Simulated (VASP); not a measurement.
## NiO: what each functional gives, and what it costs

Wanted: bands and gap of NiO from one functional after another. The levels: LDA, PBEsol, PBE, r2SCAN, TB-mBJ, SCAN, HSE06 and HSE03. LASPH is on for some levels and off for others; the table marks which. The start is a cell from a database of measured crystal structures.

Calculated with VASP 6.6.1; LDA, spin-polarised from a ferromagnetic start (one magnetic atom a cell); plane waves and PAW (Ni, O), in the first sound run; inputs show where later runs differ.

**1. The starting structure**

It takes space group Fm-3m (No. 225, cubic). Conventional cell: a = 4.172 Å, b = 4.172 Å, c = 4.172 Å, α = 90.00°, β = 90.00°, γ = 90.00°. Nearest to Ni lie 6 O at 2.09 Å. O has 6 Ni at 2.09 Å nearest. Farther neighbours and most contacts between anions are not listed.

Structure file:

```cif
data_structure
_symmetry_space_group_name_H-M 'Fm-3m'
_symmetry_Int_Tables_number 225
_cell_length_a 4.1718
_cell_length_b 4.1718
_cell_length_c 4.1718
_cell_angle_alpha 90.000
_cell_angle_beta 90.000
_cell_angle_gamma 90.000
_cell_volume 72.61
loop_
_atom_site_label
_atom_site_type_symbol
_atom_site_symmetry_multiplicity
_atom_site_Wyckoff_symbol
_atom_site_fract_x
_atom_site_fract_y
_atom_site_fract_z
_atom_site_occupancy
Ni1 Ni 4 a 0.00000 0.00000 0.00000 1
O1 O 4 b 0.50000 0.00000 0.00000 1
```

**2. Bands with LDA**

Levels along the symmetry lines show where the bands peak and cross; KPOINTS_OPT computes them in the converged potential. LDA, the lowest rung, knows the local density alone.

INCAR reads:

```
SYSTEM = NiO
PREC = Accurate
ENCUT = 520
EDIFF = 1E-06
NELM = 100
ISMEAR = 0
SIGMA = 0.02
LREAL = .FALSE.
ALGO = Normal
GGA = CA
NBANDS = 21
ISPIN = 2
MAGMOM = 1 0
LMAXMIX = 4
LORBIT = 11
LWAVE = .FALSE.
LCHARG = .FALSE.
KPAR = 4
```

POSCAR reads:

```
NiO
1.0
    0.0000000000      2.0859016414      2.0859016414
    2.0859016414      0.0000000000      2.0859016414
    2.0859016414      2.0859016414      0.0000000000
Ni O
1 1
Direct
    0.0000000000      0.0000000000      0.0000000000
    0.5000000000      0.5000000000      0.5000000000
```

KPOINTS reads:

```
Automatic mesh
0
Gamma
6 6 6
0 0 0
```

KPOINTS_OPT reads:

```
Line mode
16
Line-mode
Reciprocal
  0.00000000   0.00000000   0.00000000 GAMMA
  0.50000000   0.00000000   0.50000000 X

  0.50000000   0.00000000   0.50000000 X
  0.50000000   0.25000000   0.75000000 W

  0.50000000   0.25000000   0.75000000 W
  0.37500000   0.37500000   0.75000000 K

  0.37500000   0.37500000   0.75000000 K
  0.00000000   0.00000000   0.00000000 GAMMA

  0.00000000   0.00000000   0.00000000 GAMMA
  0.50000000   0.50000000   0.50000000 L

  0.50000000   0.50000000   0.50000000 L
  0.62500000   0.25000000   0.62500000 U

  0.62500000   0.25000000   0.62500000 U
  0.50000000   0.25000000   0.75000000 W

  0.50000000   0.25000000   0.75000000 W
  0.50000000   0.50000000   0.50000000 L

  0.50000000   0.50000000   0.50000000 L
  0.37500000   0.37500000   0.75000000 K

  0.62500000   0.25000000   0.62500000 U
  0.50000000   0.00000000   0.50000000 X
```

PAW data sets: Ni and O (PBE family, release 64).

Run with:

```
> mpirun -np 4 vasp_std
```

Log:

```text
[banner, memory and clock lines left out]
running    4 mpi-ranks, on    1 nodes
 distrk:  each k-point on    1 cores,    4 groups
 distr:  one band on    1 cores,    1 groups

 POSCAR found type information on POSCAR NiO
 POSCAR found :  2 types and       2 ions
|                                                                             |
|               ----> ADVICE to this user running VASP <----                  |
|                                                                             |
|     You enforced a specific xc type in the INCAR file but a different       |
|     [... a line on the potential file left out ...]
|     I HOPE YOU KNOW WHAT YOU ARE DOING!                                     |
|                                                                             |

 LDA part: xc-table for (Slater(with rela. corr.)+CA(PZ))
 , standard interpolation
 POSCAR, INCAR and KPOINTS ok, starting setup
 FFT: planning ... GRIDC
 FFT: planning ... GRID_SOFT
 FFT: planning ... GRID
 WAVECAR not read
 entering main loop
       N       E                     dE             d eps       ncg     rms          rms(c)
DAV:   1     0.800838129021E+02    0.80084E+02   -0.69949E+03  1464   0.943E+02
DAV:   2    -0.106031662452E+02   -0.90687E+02   -0.80126E+02  1424   0.221E+02
DAV:   3    -0.154824548030E+02   -0.48793E+01   -0.46040E+01  1535   0.497E+01
DAV:   4    -0.155224132881E+02   -0.39958E-01   -0.39920E-01  1555   0.442E+00
DAV:   5    -0.155230596568E+02   -0.64637E-03   -0.64633E-03  1603   0.527E-01    0.135E+01
DAV:   6    -0.149671618389E+02    0.55590E+00   -0.97339E+00  1756   0.525E+01    0.162E+01
DAV:   7    -0.134157924762E+02    0.15514E+01   -0.51511E+00  1660   0.426E+01    0.507E+00
DAV:   8    -0.133789487009E+02    0.36844E-01   -0.27152E-01  1725   0.791E+00    0.212E+00
DAV:   9    -0.133638357840E+02    0.15113E-01   -0.39484E-02  1872   0.317E+00    0.654E-01
DAV:  10    -0.133638615322E+02   -0.25748E-04   -0.30626E-03  1884   0.671E-01    0.108E-01
DAV:  11    -0.133638843040E+02   -0.22772E-04   -0.26546E-04  1873   0.181E-01    0.537E-02
DAV:  12    -0.133638957147E+02   -0.11411E-04   -0.16148E-05  1678   0.467E-02    0.339E-02
DAV:  13    -0.133638948445E+02    0.87011E-06   -0.18613E-06  1447   0.181E-02
   1 F= -.13363895E+02 E0= -.13363895E+02  d E =-.278649E-10  mag=    -0.0002
 Start KPOINTS_OPT (optional k-point list driver)
k-point batch [1-16\160]
       N       E                     dE             ncg
DAV:   1     0.232051492816E+04   -0.44249E+04     1410
DAV:   2     0.759027744473E+03   -0.15615E+04     1429
DAV:   3     0.670685348739E+03   -0.88342E+02     1529
DAV:   4     0.669919967746E+03   -0.76538E+00     1604
DAV:   5     0.669909610476E+03   -0.10357E-01     1591
DAV:   6     0.669909236619E+03   -0.37386E-03     1775
DAV:   7     0.669909226016E+03   -0.10603E-04     1501
DAV:   8     0.669909225618E+03   -0.39733E-06     1190
[...]
k-point batch [145-160\160]
       N       E                     dE             ncg
DAV:   1     0.223125629693E+04   -0.10696E+05     1448
DAV:   2     0.712349384227E+03   -0.15189E+04     1357
DAV:   3     0.634835056761E+03   -0.77514E+02     1696
DAV:   4     0.634136511690E+03   -0.69855E+00     1607
DAV:   5     0.634127487080E+03   -0.90246E-02     1674
DAV:   6     0.634127179128E+03   -0.30795E-03     1804
DAV:   7     0.634127168628E+03   -0.10499E-04     1602
DAV:   8     0.634127168195E+03   -0.43297E-06     1277
```

Run time: 14 s. Hardware: 4 MPI ranks of AMD EPYC 9R45, shared host; peak memory 0.5 GiB; 53 s of CPU time.

The logs omit lines about the potential files and the build; timing stands in the text.

OUTCAR, selected parts (step 2):

```text
ion  position               nearest neighbor table
   1  0.000  0.000  0.000-   2 2.09   2 2.09   2 2.09   2 2.09   2 2.09   2 2.09
   2  0.500  0.500  0.500-   1 2.09   1 2.09   1 2.09   1 2.09   1 2.09   1 2.09

  LATTYP: Found a face centered cubic cell.
 ALAT       =     4.1718032828

 Subroutine GETGRP returns: Found 48 space group operations
 (whereof 48 operations were pure point group operations)

The static configuration has the point symmetry O_h .

 Found     16 irreducible k-points:

   k-points           NKPTS =     16   k-points in BZ     NKDIM =     16   number of bands    NBANDS=     21

   dimension x,y,z NGX =    24 NGY =   24 NGZ =   24
   dimension x,y,z NGXF=    48 NGYF=   48 NGZF=   48

   ENCUT  =  520.0 eV  38.22 Ry    6.18 a.u.   5.48  5.48  5.48*2*pi/ulx,y,z

   NELECT =      16.0000    total number of electrons

 k-points in reciprocal lattice and weights: Automatic mesh
   0.00000000  0.00000000  0.00000000       0.005
   0.16666667  0.00000000  0.00000000       0.037
   0.33333333  0.00000000  0.00000000       0.037
   0.50000000  0.00000000  0.00000000       0.019
   0.16666667  0.16666667  0.00000000       0.028
   0.33333333  0.16666667  0.00000000       0.111
   0.50000000  0.16666667  0.00000000       0.111
  -0.33333333  0.16666667  0.00000000       0.111
  -0.16666667  0.16666667  0.00000000       0.056
[...]
-0.33333333  0.33333333  0.16666667       0.111
  -0.33333333  0.50000000  0.16666667       0.056

 average (electrostatic) potential at core
       1 -83.1145       2 -68.7099

 E-fermi :   7.4005

 spin component 1
 k-point     1 :       0.0000    0.0000    0.0000
  band No.  band energies     occupation
    ...
      5       5.6660      1.00000
      6       5.6660      1.00000
      7       5.6660      1.00000
      8       5.8585      1.00000
      9       5.8585      1.00000
     10       9.1715      0.00000
     11      25.2360      0.00000
     12      26.5153      0.00000
     13      26.5153      0.00000
     14      26.5153      0.00000
    ...

 k-point     2 :       0.1667    0.0000    0.0000
  band No.  band energies     occupation
    ...
      5       5.8801      1.00000
      6       5.8801      1.00000
      7       6.0425      1.00000
      8       6.9370      1.00000
      9       6.9370      1.00000
     10      10.6884      0.00000
     11      21.5884      0.00000
     12      25.2447      0.00000
     13      25.2447      0.00000
     14      27.6468      0.00000
    ...

 k-point     3 :       0.3333    0.0000    0.0000
  band No.  band energies     occupation
    ...
      3       2.3691      1.00000
      4       2.3691      1.00000
      5       6.2925      1.00000
      6       6.2925      1.00000
      7       6.5433      1.00000
      8       8.2208      0.00000
      9       8.2208      0.00000
     10      12.6435      0.00000
     11      18.3391      0.00000
     12      22.6375      0.00000
    ...

 k-point     4 :       0.5000    0.0000    0.0000
  band No.  band energies     occupation
    ...
      3       1.9997      1.00000
      4       1.9997      1.00000
      5       6.5101      1.00000
      6       6.5101      1.00000
      7       6.8831      1.00000
      8       8.7506      0.00000
      9       8.7506      0.00000
     10      13.0837      0.00000
     11      17.4555      0.00000
     12      21.5211      0.00000
    ...

 k-point     5 :       0.1667    0.1667    0.0000
  band No.  band energies     occupation
    ...
      5       5.4065      1.00000
      6       5.9572      1.00000
      7       6.3901      1.00000
      8       6.3901      1.00000
      9       6.9099      1.00000
     10      11.3779      0.00000
     11      22.2446      0.00000
     12      23.7752      0.00000
     13      24.6322      0.00000
     14      24.6322      0.00000
    ...

 k-point     6 :       0.3333    0.1667    0.0000
  band No.  band energies     occupation
    ...
      4       2.8900      1.00000
      5       5.6242      1.00000
      6       6.3567      1.00000
      7       6.6668      1.00000
      8       7.1345      1.00000
      9       7.7483      0.00000
     10      13.2066      0.00000
     11      19.2649      0.00000
     12      21.0027      0.00000
     13      23.4092      0.00000
    ...

  Total       -2.3071056     -2.3071056     -2.3071056      0.0000000     -0.0000000      0.0000000
  in kB     -203.6416407   -203.6416407   -203.6416407      0.0000000     -0.0000000      0.0000000
  external PRESSURE =    -203.6416407 kB  Pullay stress =       0.0000000 kB

  energy-cutoff  :      520.00
  volume of cell :       18.15
      direct lattice vectors                 reciprocal lattice vectors
     0.000000000  2.085901641  2.085901641    -0.239704495  0.239704495  0.239704495
     2.085901641  0.000000000  2.085901641     0.239704495 -0.239704495  0.239704495
     2.085901641  2.085901641  0.000000000     0.239704495  0.239704495 -0.239704495

 POSITION                                       TOTAL-FORCE (eV/Angst)
 -----------------------------------------------------------------------------------
      0.00000      0.00000      0.00000        -0.000000      0.000000      0.000000
      2.08590      2.08590      2.08590         0.000000     -0.000000     -0.000000
 -----------------------------------------------------------------------------------
    total drift:                                0.000000     -0.000000     -0.000000

  FREE ENERGIE OF THE ION-ELECTRON SYSTEM (eV)
  ---------------------------------------------------
  free  energy   TOTEN  =       -13.3638948445 eV

  energy  without entropy=      -13.3638948445  energy(sigma->0) =      -13.36389484

 total charge
# of ion       s       p       d       tot
------------------------------------------
    1        0.331   0.398   8.371   9.100
    2        1.559   3.332   0.000   4.891
--------------------------------------------------
tot          1.891   3.730   8.371  13.991

 magnetization (x)
# of ion       s       p       d       tot
------------------------------------------
    1        0.000   0.000   0.000   0.000
    2       -0.000  -0.000   0.000  -0.000
--------------------------------------------------
tot         -0.000  -0.000   0.000  -0.000

[... 6 further parts left out ...]
```

The moments of the start collapse, so the state is non-magnetic; other starts or orders were not tried. The k-mesh is coarse for a metal. The PAW data sets were made with PBE, though LDA sets exist; this is a small mismatch. At this level the cell is under a tension of 20.4 GPa, so at these settings it is away from equilibrium. Oxides and halides of Ni are often magnetic insulators, and a metal at this level, without U or exact exchange, may be an artefact.

Numbers from this step:

```yaml
scf_cycles: 13
electrons: 16
bands: 21
irreducible_k_points: 16
symmetry_operations: 48
free_energy_toten: -13.36 eV
fermi_energy: 7.401 eV
pressure: -20.36 GPa
metallic: yes
```

Both spin channels agree. Electronic bands along the path, in eV, zero at the Fermi level; # counts the bands kept:

| point | #4 | #5 | #6 | #7 | #8 | #9 |
| --- | --- | --- | --- | --- | --- | --- |
| Γ | -1.74 | -1.74 | -1.74 | -1.54 | -1.54 | 1.77 |
| 0.53 of the way | -2.30 | -1.32 | -0.65 | -0.65 | -0.24 | 5.83 |
| X | -2.74 | -1.14 | -0.61 | -0.61 | -0.58 | 6.38 |
| 0.53 of the way | -1.86 | -0.77 | -0.68 | -0.61 | -0.24 | 7.42 |
| W | -1.04 | -1.04 | -0.72 | -0.61 | 0.09 | 8.67 |
| 0.47 of the way | -1.40 | -0.82 | -0.59 | -0.58 | 0.10 | 8.37 |
| K | -1.64 | -0.75 | -0.57 | -0.41 | 0.09 | 7.99 |
| 0.53 of the way | -1.39 | -1.11 | -0.91 | -0.65 | 0.87 | 5.21 |
| Γ | -1.74 | -1.74 | -1.74 | -1.54 | -1.54 | 1.77 |
| 0.47 of the way | -1.36 | -1.36 | -1.17 | 0.10 | 0.10 | 4.19 |
| L | -0.89 | -0.89 | -0.52 | 1.35 | 1.35 | 5.68 |
| 0.53 of the way | -1.14 | -0.86 | -0.60 | 0.32 | 0.90 | 7.64 |
| U | -1.64 | -0.75 | -0.57 | -0.41 | 0.09 | 7.99 |
| 0.53 of the way | -1.40 | -0.82 | -0.59 | -0.58 | 0.10 | 8.37 |
| W | -1.04 | -1.04 | -0.72 | -0.61 | 0.09 | 8.67 |
| 0.53 of the way | -1.08 | -0.92 | -0.59 | 0.31 | 0.87 | 7.71 |
| L | -0.89 | -0.89 | -0.52 | 1.35 | 1.35 | 5.68 |
| 0.47 of the way | -1.09 | -0.87 | -0.59 | 0.49 | 1.00 | 7.28 |
| K | -1.64 | -0.75 | -0.57 | -0.41 | 0.09 | 7.99 |
| jump to U | -1.64 | -0.75 | -0.57 | -0.41 | 0.09 | 7.99 |
| 0.47 of the way | -2.25 | -0.70 | -0.65 | -0.59 | -0.50 | 6.91 |
| X | -2.74 | -1.14 | -0.61 | -0.61 | -0.58 | 6.38 |

Of the projections kept (Ni, O), the largest for each band there; the rest of the weight can lie on other orbitals:

| point | #4 | #5 | #6 | #7 | #8 | #9 |
| --- | --- | --- | --- | --- | --- | --- |
| Γ | Ni 1.00 | Ni 1.00 | Ni 1.00 | Ni 1.00 | Ni 1.00 | Ni 0.61 |
| X | Ni 1.00 | Ni 1.00 | Ni 1.00 | Ni 1.00 | Ni 0.95 | Ni 0.95 |
| W | Ni 0.91 | Ni 0.91 | Ni 0.96 | Ni 1.00 | Ni 0.88 | Ni 0.74 |
| K | Ni 0.93 | Ni 1.00 | Ni 0.95 | Ni 0.93 | Ni 0.82 | Ni 0.85 |
| Γ | Ni 1.00 | Ni 1.00 | Ni 1.00 | Ni 1.00 | Ni 1.00 | Ni 0.61 |
| L | Ni 0.99 | Ni 0.99 | Ni 0.91 | Ni 0.67 | Ni 0.67 | Ni 0.76 |

The electronic bands as a text plot (rows in eV, shown from -8.0 to 1.8 only):

```
    1.6 |                         *
    1.2 |                  ***          *****         *****
    0.8 |                 *   *        *     *       **   ***
    0.3 |                *     *      *     * *    ***     * *
   -0.1 |    **     *****            *       * **** *       * *
   -0.5 |  *******************  *       *************************
   -0.9 | * *     **************    * **************************
   -1.3 |*********   *** ** ****** *****    ***  * ***     **   *
   -1.7 |**         *   *      ******          **            *
   -2.1 |  **      *                                          *
   -2.5 |    **** *                                            **
   -2.9 |*       *               **
   -3.3 |**                     ** *
   -3.7 |  **                   *   *
   -4.1 | *  ****             ***   **
   -4.5 |        **           **      *                        **
   -4.9 |  *       *    **   *         *      **             ***
   -5.4 |           *  *  ***  *     *  ******  ** **********
   -5.8 |   *        **    *  *             **    * ***    *  *
   -6.2 |            **** *           *       ******        **
   -6.6 |    **     *  ***   *                ***  *         **
   -7.0 |      *****      ***          *            *       *  **
   -7.4 |                                    *       *     *
   -7.8 |                               *   *         *   *
         Γ       X    W  K        Γ      L     U  W     L   K|U X
```

The spin moment in the PAW sphere vanishes on all atoms.

There is no gap at this level.

(Part 1 of 5 ends here.)

[Lines on the potential files, build, host, timing and source positions are cut from VASP's logs without a mark.]

[Logs are printed without paths, hosts, clocks, repeated set-up lines and the standing remarks that a program may print on its own settings, such as how far it seeks lower states.]

[Hosts, paths, dates, database ids (printed as entryN), source tags and the programs' standing remarks are cut or masked in the printed files.]

[A measured line is paired with the nearest computed mode of its activity, which favours agreement.]

[In band tables of VASP the shares of atoms and orbitals are scaled to a sum of 1 inside the atoms' spheres.]
